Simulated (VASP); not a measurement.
# GaIr (P4/mmm) in VASP: notebook

Runs on GaIr. Level: r2SCAN. Tasks: single point.

All numbers are computed with VASP 6.6.1; they aren't measurements. Logs are shortened: lines on timing, memory, paths and dates and some standing lists are left out, and cuts for length are marked.

## (1) The cell of the first run

Symmetry: P4/mmm, No. 123, tetragonal system. The conventional cell has a = 3.004 Å, b = 3.004 Å, c = 3.094 Å, α = 90.00°, β = 90.00°, γ = 90.00°. Within 3.5 Å of Ga (site symmetry 4/mmm) lie 8 Ir at 2.63 Å and 6 Ga at 3.00 to 3.09 Å. Within 3.5 Å of Ir (site symmetry 4/mmm) lie 8 Ga at 2.63 Å and 6 Ir at 3.00 to 3.09 Å.

## (2) Single point, r2SCAN (strain +0.000 along x and y, +0.030 along z)

POSCAR reads:

```
GaIr
1.0
    3.0040000000      0.0000000000      0.0000000000
    0.0000000000      3.0040000000      0.0000000000
    0.0000000000      0.0000000000      3.0941200000
Ga Ir
1 1
Direct
    0.0000000000      0.0000000000      0.0000000000
    0.5000000000      0.5000000000      0.5000000000
```

INCAR.step1 reads:

```
SYSTEM = GaIr
PREC = Accurate ; ENCUT = 520
ISMEAR = 0 ; SIGMA = 0.15
LREAL = .FALSE. ; LASPH = .TRUE.
NELM = 80 ; NBANDS = 18
GGA = PE ; ALGO = Normal
EDIFF = 1E-4 ; LWAVE = .TRUE.
LCHARG = .FALSE.
```

INCAR.step2 reads:

```
SYSTEM = GaIr
PREC = Accurate ; ENCUT = 520
EDIFF = 1E-6 ; ISMEAR = 0
SIGMA = 0.15 ; LREAL = .FALSE.
LASPH = .TRUE. ; NELM = 80
ALGO = Normal ; ISIF = 2
LWAVE = .FALSE. ; LCHARG = .TRUE.
METAGGA = R2SCAN ; LMIXTAU = .TRUE.
LELF = .TRUE. ; LVHAR = .TRUE.
NBANDS = 18 ; ISTART = 1
```

KPOINTS reads:

```
regular mesh
0
G
  16 16 16
  0 0 0
```

Potentials or basis: VASP PAW PBE potentials, release 64 (Ga_d, Ir).

Command:

```sh
cat potpaw_PBE.64/Ga_d/POTCAR potpaw_PBE.64/Ir/POTCAR > POTCAR
cp INCAR.step1 INCAR
mpirun -np 1 vasp_std > vasp.out
cp INCAR.step2 INCAR
mpirun -np 1 vasp_std > vasp.out
```

OUTCAR:

```text
SYSTEM = GaIr
   PREC = Accurate
   ENCUT = 520
   EDIFF = 1E-6
   ISMEAR = 0
   LREAL = .FALSE.
   LASPH = .TRUE.
   NELM = 80
   ISIF = 2
   METAGGA = R2SCAN
   ISTART = 1

 ion  position               nearest neighbor table
   1  0.000  0.000  0.000-   2 2.63   2 2.63   2 2.63   2 2.63   2 2.63   2 2.63   2 2.63   2 2.63

   2  0.500  0.500  0.500-   1 2.63   1 2.63   1 2.63   1 2.63   1 2.63   1 2.63   1 2.63   1 2.63

  LATTYP: Found a simple tetragonal cell.
 ALAT       =     3.0040000000
 C/A-ratio  =     1.0300000000

  Lattice vectors:

 A1 = (   3.0040000000,   0.0000000000,   0.0000000000)
 A2 = (   0.0000000000,   3.0040000000,   0.0000000000)
 A3 = (   0.0000000000,   0.0000000000,   3.0941200000)

Analysis of symmetry for initial positions (statically):
=====================================================================
 Subroutine PRICEL returns:
 Original cell was already a primitive cell.

 Routine SETGRP: Setting up the symmetry group for a
 simple tetragonal supercell.

 Subroutine GETGRP returns: Found 16 space group operations
 (whereof 16 operations were pure point group operations)
 out of a pool of 16 trial point group operations.

The static configuration has the point symmetry D_4h.

Analysis of symmetry for dynamics (positions and initial velocities):
=====================================================================
 Subroutine PRICEL returns:
 Original cell was already a primitive cell.

 Routine SETGRP: Setting up the symmetry group for a
 simple tetragonal supercell.

 Subroutine GETGRP returns: Found 16 space group operations
 (whereof 16 operations were pure point group operations)
 out of a pool of 16 trial point group operations.

The dynamic configuration has the point symmetry D_4h.

 Subroutine INISYM returns: Found 16 space group operations
 (whereof 16 operations are pure point group operations),
 and found     1 'primitive' translations

----------------------------------------------------------------------------------------

                                     Primitive cell

  volume of cell :      27.9214

  direct lattice vectors                    reciprocal lattice vectors
     3.004000000  0.000000000  0.000000000     0.332889481  0.000000000  0.000000000
     0.000000000  3.004000000  0.000000000     0.000000000  0.332889481  0.000000000
     0.000000000  0.000000000  3.094120000     0.000000000  0.000000000  0.323193671

  length of vectors
     3.004000000  3.004000000  3.094120000     0.332889481  0.332889481  0.323193671

  position of ions in fractional coordinates (direct lattice)
     0.000000000  0.000000000  0.000000000
     0.500000000  0.500000000  0.500000000

  ion indices of the primitive-cell ions
   primitive index   ion index
                 1           1
                 2           2

----------------------------------------------------------------------------------------

 KPOINTS: regular mesh

Automatic generation of k-mesh.
 Grid dimensions read from file:
 generate k-points for:   16   16   16

 Generating k-lattice:

  Cartesian coordinates                     Fractional coordinates (reciprocal lattice)
     0.020805593  0.000000000  0.000000000     0.062500000  0.000000000  0.000000000
     0.000000000  0.020805593  0.000000000     0.000000000  0.062500000  0.000000000
     0.000000000  0.000000000  0.020199604     0.000000000  0.000000000  0.062500000

  Length of vectors
     0.020805593  0.020805593  0.020199604

  Shift w.r.t. Gamma in fractional coordinates (k-lattice)
     0.000000000  0.000000000  0.000000000

 Subroutine IBZKPT returns following result:
 ===========================================

 Found    405 irreducible k-points:

 Following reciprocal coordinates:
            Coordinates               Weight
  0.000000  0.000000  0.000000      1.000000
  0.062500  0.000000  0.000000      4.000000
  0.125000  0.000000  0.000000      4.000000
  0.187500  0.000000  0.000000      4.000000
  0.250000  0.000000  0.000000      4.000000
  0.312500  0.000000  0.000000      4.000000
[... 16 lines left out ...]
  0.437500  0.125000  0.000000      8.000000
  0.500000  0.125000  0.000000      4.000000
 [... further k-points ...]
   k-points           NKPTS =    405   k-points in BZ     NKDIM =    405   number of bands    NBANDS=     18
   number of dos      NEDOS =    301   number of ions     NIONS =      2
   total plane-waves  NPLWV =  13824
   dimension x,y,z NGX =    24 NGY =   24 NGZ =   24
   dimension x,y,z NGXF=    48 NGYF=   48 NGZF=   48
   ions per type =               1   1
   NGX,Y,Z   is equivalent  to a cutoff of  13.28, 13.28, 12.90 a.u.
   NGXF,Y,Z  is equivalent  to a cutoff of  26.56, 26.56, 25.79 a.u.
 SYSTEM =  GaIr
   PREC   = accura    normal or accurate (medium, high low for compatibility)
   ISTART =      1    job   : 0-new  1-cont  2-samecut
   ICHARG =      0    charge: 1-file 2-atom 10-const
   ISPIN  =      1    spin polarized calculation?
   LNONCOLLINEAR =      F non collinear calculations
   LSORBIT =      F    spin-orbit coupling
   LASPH  =      T    aspherical Exc in radial PAW
   ENCUT  =  520.0 eV  38.22 Ry    6.18 a.u.   5.59  5.59  5.75*2*pi/ulx,y,z
   NELM   =     80;   NELMIN=  2; NELMDL=  0     # of ELM steps
   EDIFF  = 0.1E-05   stopping-criterion for ELM
   LREAL  =      F    real-space projection
   EDIFFG = 0.1E-04   stopping-criterion for IOM
   NSW    =      0    number of steps for IOM
   IBRION =     -1    ionic relax: 0-MD 1-quasi-New 2-CG
   NFREE  =      0    steps in history (QN), initial steepest desc. (CG)
   ISIF   =      2    stress and relaxation
   ISYM   =      2    0-nonsym 1-usesym 2-fastsym
   POTIM  = 0.5000    time-step for ionic-motion
   TEBEG  =    0.0;   TEEND  =   0.0 temperature during run
   PSTRESS=    0.0 pullay stress
   NELECT =      22.0000    total number of electrons
   NUPDOWN=      -1.0000    fix difference up-down
   EMIN   =  10.00;   EMAX   =-10.00  energy-range for DOS
   EFERMI =   0.00;   METHOD = LEGACY
   ISMEAR =     0;   SIGMA  =   0.15  broadening in eV -4-tet -1-fermi 0-gaus
   EFERMI_NEDOS =   21; number of points for ismear=-14 and -15
   IALGO  =     38    algorithm
   IMIX   =      4    mixing-type and parameters
     AMIX     =   0.40;   BMIX     =  1.00
     AMIX_MAG =   1.60;   BMIX_MAG =  1.00
  volume/ion in A,a.u.               =      13.96        94.21
  Fermi-wavevector in a.u.,A,eV,Ry     =   1.512064  2.857386 31.107494  2.286336
  Thomas-Fermi vector in A             =   2.622038
   LORBIT       =      0    0 simple, 1 ext, 2 COOP (PROOUT), +10 PAW based schemes
   METAGGA = R2SCAN    functional components
   LHFCALC =     F    Hartree Fock is set to
   AEXX    =    0.0000 exact exchange contribution
   IVDW    =     0    specifies the selected vdW correction
   LEPSILON=     F    determine dielectric tensor
   LRPA    =     F    only Hartree local field effects (RPA)
 non-spin polarized calculation
 Gauss-broadening in eV      SIGMA  =   0.15
  energy-cutoff  :      520.00
  volume of cell :       27.92
 maximum number of plane-waves:       770
 NGX is ok and might be reduce to    24
   NGX = 11   NGY = 11   NGZ = 11

 number of electron      22.0000004 magnetization

 Free energy of the ion-electron system (eV)
  ---------------------------------------------------
  ext. energy  EPLUGINS =         0.00000000
  ---------------------------------------------------
  free energy    TOTEN  =       -64.71107579 eV

  energy without entropy =      -64.70289706  energy(sigma->0) =      -64.70698643

 E-fermi :   9.5860     XC(G=0): -14.7605

 val. band max:        9.5771051188   @ k =   0.2500   0.0000   0.5000
 cond. band min:       9.5880707693   @ k =   0.1250   0.0625   0.4375
 fundamental gap:      0.0109656505
 Fermi energy:         9.5860275966

 k-point     1 :       0.0000    0.0000    0.0000
  band No.  band energies     occupation
      1      -6.5728      2.00000
      2      -6.5484      2.00000
      3      -6.3152      2.00000
      4      -6.3152      2.00000
      5      -6.3030      2.00000
      6      -3.6999      2.00000
[... 10 lines left out ...]
     17      22.5612      0.00000
     18      28.1438      0.00000

 k-point     2 :       0.0625    0.0000    0.0000
  band No.  band energies     occupation
      1      -6.5656      2.00000
      2      -6.5434      2.00000
      3      -6.3174      2.00000
      4      -6.3139      2.00000
      5      -6.3052      2.00000
      6      -3.6174      2.00000
[... 10 lines left out ...]
     17      22.9040      0.00000
     18      28.1865      0.00000

 k-point     3 :       0.1250    0.0000    0.0000
  band No.  band energies     occupation
      1      -6.5507      2.00000
      2      -6.5237      2.00000
      3      -6.3237      2.00000
      4      -6.3117      2.00000
      5      -6.3104      2.00000
      6      -3.3720      2.00000
[... 10 lines left out ...]
     17      24.0519      0.00000
     18      28.1874      0.00000

 k-point     4 :       0.1875    0.0000    0.0000
  band No.  band energies     occupation
      1      -6.5366      2.00000
      2      -6.4865      2.00000
      3      -6.3331      2.00000
      4      -6.3213      2.00000
      5      -6.3051      2.00000
      6      -2.9690      2.00000
[... 10 lines left out ...]
     17      25.8637      0.00000
     18      27.7201      0.00000

 k-point     5 :       0.2500    0.0000    0.0000
  band No.  band energies     occupation
      1      -6.5226      2.00000
      2      -6.4407      2.00000
      3      -6.3442      2.00000
      4      -6.3325      2.00000
      5      -6.2989      2.00000
      6      -2.4173      2.00000
[... 10 lines left out ...]
     17      26.5933      0.00000
     18      27.4018      0.00000

 k-point     6 :       0.3125    0.0000    0.0000
  band No.  band energies     occupation
      1      -6.5092      2.00000
      2      -6.3948      2.00000
      3      -6.3551      2.00000
      4      -6.3438      2.00000
      5      -6.2926      2.00000
      6      -1.7291      2.00000
[... 10 lines left out ...]
     17      25.1675      0.00000
     18      25.9406      0.00000

 k-point     7 :       0.3750    0.0000    0.0000
  band No.  band energies     occupation
      1      -6.4979      2.00000
      2      -6.3644      2.00000
      3      -6.3562      2.00000
      4      -6.3532      2.00000
      5      -6.2873      2.00000
      6      -0.9208      2.00000
[... 10 lines left out ...]
     17      23.6783      0.00000
     18      24.4320      0.00000

 k-point     8 :       0.4375    0.0000    0.0000
  band No.  band energies     occupation
      1      -6.4905      2.00000
      2      -6.3705      2.00000
      3      -6.3595      2.00000
      4      -6.3306      2.00000
      5      -6.2838      2.00000
      6      -0.0171      2.00000
[... 10 lines left out ...]
     17      22.2072      0.00000
     18      22.9626      0.00000
[... 229 lines left out ...]
     17      25.4406      0.00000
     18      26.7493      0.00000

 k-point    20 :       0.2500    0.1250    0.0000
  band No.  band energies     occupation
      1      -6.4949      2.00000
      2      -6.4271      2.00000
      3      -6.3569      2.00000
      4      -6.3521      2.00000
      5      -6.3082      2.00000
      6      -2.1055      2.00000
[... 10 lines left out ...]
     17      25.0037      0.00000
     18      26.6140      0.00000

 k-point    21 :       0.3125    0.1250    0.0000
  band No.  band energies     occupation
      1      -6.4837      2.00000
      2      -6.3811      2.00000
      3      -6.3729      2.00000
      4      -6.3634      2.00000
      5      -6.3070      2.00000
      6      -1.4322      2.00000
[... 10 lines left out ...]
     17      23.4604      0.00000
     18      25.1421      0.00000

 k-point    22 :       0.3750    0.1250    0.0000
  band No.  band energies     occupation
      1      -6.4743      2.00000
      2      -6.3861      2.00000
      3      -6.3728      2.00000
      4      -6.3426      2.00000
      5      -6.3060      2.00000
      6      -0.6452      2.00000
[... 10 lines left out ...]
     17      23.6265      0.00000
     18      23.7235      0.00000

 k-point    23 :       0.4375    0.1250    0.0000
  band No.  band energies     occupation
      1      -6.4679      2.00000
      2      -6.3948      2.00000
      3      -6.3791      2.00000
      4      -6.3171      2.00000
      5      -6.3054      2.00000
      6       0.2344      2.00000
[... 10 lines left out ...]
     17      22.4071      0.00000
     18      23.9867      0.00000

 k-point    24 :       0.5000    0.1250    0.0000
  band No.  band energies     occupation
      1      -6.4656      2.00000
      2      -6.3978      2.00000
      3      -6.3813      2.00000
      4      -6.3082      2.00000
      5      -6.3051      2.00000
      6       1.1626      2.00000
[... 10 lines left out ...]
     17      21.5656      0.00000
     18      24.2259      0.00000

 [... further k-points ...]

------------------------ aborting loop because EDIFF is reached ----------------------------------------

  FORCE on cell =-STRESS in cart. coord.  units (eV):
  Direction    XX          YY          ZZ          XY          YZ          ZX
  --------------------------------------------------------------------------------------
  -------------------------------------------------------------------------------------
  Total       -0.1702232     -0.1702232     -0.1532472      0.0000000      0.0000000      0.0000000
  in kB       -9.7677022     -9.7677022     -8.7935854      0.0000000      0.0000000      0.0000000
  external PRESSURE =      -9.4429966 kB  Pullay stress =       0.0000000 kB

 VOLUME and BASIS-vectors are now :
 -----------------------------------------------------------------------------
  energy-cutoff  :      520.00
  volume of cell :       27.92
      direct lattice vectors                 reciprocal lattice vectors
     3.004000000  0.000000000  0.000000000     0.332889481  0.000000000  0.000000000
     0.000000000  3.004000000  0.000000000     0.000000000  0.332889481  0.000000000
     0.000000000  0.000000000  3.094120000     0.000000000  0.000000000  0.323193671

 POSITION                                       TOTAL-FORCE (eV/Angst)
 -----------------------------------------------------------------------------------
      0.00000      0.00000      0.00000         0.000000      0.000000      0.000000
      1.50200      1.50200      1.54706         0.000000      0.000000      0.000000
 -----------------------------------------------------------------------------------
    total drift:                                0.000000      0.000000     -0.000000

  FREE ENERGIE OF THE ION-ELECTRON SYSTEM (eV)
  ---------------------------------------------------
  free  energy   TOTEN  =       -64.7110757912 eV

  energy  without entropy=      -64.7028970615  energy(sigma->0) =      -64.70698643
```

Wall time 3.8 min (1 thread of Intel Xeon 6975P-C (Granite Rapids), shared host); peak memory 0.32 GiB.

Results:

```yaml
Free_energy: -64.7111 eV
Pressure: -0.9 GPa
Band_gap_on_the_k_mesh: zero (bands 11 and 12 overlap by 0.81 eV)
```

Caveat: the cell differs from its parent crystal (strain +0.000 along x and y, +0.030 along z); the PAW data sets were made with another functional, which shifts forces and pressure a little; spin-orbit coupling is left out, which moves the levels of the heavy elements.

## (3) Single point, r2SCAN (strain +0.030 along x and y, -0.030 along z)

POSCAR reads:

```
GaIr
1.0
    3.0941200000      0.0000000000      0.0000000000
    0.0000000000      3.0941200000      0.0000000000
    0.0000000000      0.0000000000      2.9138800000
Ga Ir
1 1
Direct
    0.0000000000      0.0000000000      0.0000000000
    0.5000000000      0.5000000000      0.5000000000
```

INCAR.step1 reads:

```
PREC     = Accurate       # precision mode
ENCUT    = 520            # plane-wave cutoff, eV
ISMEAR   = 0              # smearing method
SIGMA    = 0.15           # smearing width, eV
LREAL    = F              # projectors in reciprocal space
LASPH    = T              # aspherical terms in the spheres
NELM     = 80             # most SCF steps
NBANDS   = 18             # bands
GGA      = PE             # functional
ALGO     = Normal         # electronic algorithm
EDIFF    = 1E-4           # SCF threshold, eV
LWAVE    = T              # write WAVECAR
LCHARG   = F              # write CHGCAR
```

INCAR.step2 reads:

```
PREC     = Accurate       # precision mode
ENCUT    = 520            # plane-wave cutoff, eV
EDIFF    = 1E-6           # SCF threshold, eV
ISMEAR   = 0              # smearing method
SIGMA    = 0.15           # smearing width, eV
LREAL    = F              # projectors in reciprocal space
LASPH    = T              # aspherical terms in the spheres
NELM     = 80             # most SCF steps
ALGO     = Normal         # electronic algorithm
ISIF     = 2              # what is computed and relaxed
LWAVE    = F              # write WAVECAR
LCHARG   = F              # write CHGCAR
METAGGA  = R2SCAN         # meta-GGA
LMIXTAU  = T            
NBANDS   = 18             # bands
ISTART   = 1
```

KPOINTS reads:

```
Automatic mesh
0
Gamma
  16 16 16
```

Potentials or basis: VASP PAW PBE potentials, release 64 (Ga_d, Ir).

Command:

```sh
cat potpaw_PBE.64/Ga_d/POTCAR potpaw_PBE.64/Ir/POTCAR > POTCAR
cp INCAR.step1 INCAR
mpirun -np 1 vasp_std > vasp.out
cp INCAR.step2 INCAR
mpirun -np 1 vasp_std > vasp.out
```

Wall time 3 min (1 thread of Intel Xeon 6975P-C (Granite Rapids), shared host); peak memory 0.32 GiB.

Results (log left out):

```
Free energy            : -64.6802 eV
Pressure               : -0.3 GPa
Band gap on the k mesh : zero (bands 11 and 12 overlap by 1.05 eV)
```

Stress tensor (GPa, compression positive):
```
-3.66  0.00  0.00
 0.00 -3.66  0.00
 0.00  0.00  6.53
```

Levels at points of the mesh, in eV from the Fermi level:
| k point | band 9 | band 10 | band 11 | band 12 | band 13 | band 14 |
| --- | --- | --- | --- | --- | --- | --- |
| (0.00, 0.00, 0.00) | -1.72 | -1.33 | -1.33 | 3.49 | 3.49 | 5.47 |
| (0.50, 0.00, 0.00) | -3.94 | -3.14 | -1.29 | 0.00 | 8.99 | 11.02 |
| (0.50, 0.50, 0.00) | -3.70 | -2.33 | -2.33 | -0.36 | 2.41 | 3.60 |
| (0.00, 0.00, 0.50) | -3.96 | -3.96 | -1.61 | 1.22 | 9.04 | 11.34 |
| (0.50, 0.00, 0.50) | -3.14 | -2.98 | -2.73 | 0.03 | 3.52 | 3.74 |
| (0.50, 0.50, 0.50) | -1.35 | -0.20 | 0.28 | 3.58 | 3.58 | 3.73 |

Caveat: the cell differs from its parent crystal (strain +0.030 along x and y, -0.030 along z); the stress differs along the axes, from -4 to 7 GPa; the PAW data sets were made with another functional, which shifts forces and pressure a little; spin-orbit coupling is left out, which moves the levels of the heavy elements.

(Part 1 of 2 ends here.)

The gap in the log of VASP goes by the Fermi energy; the results here count the filled bands.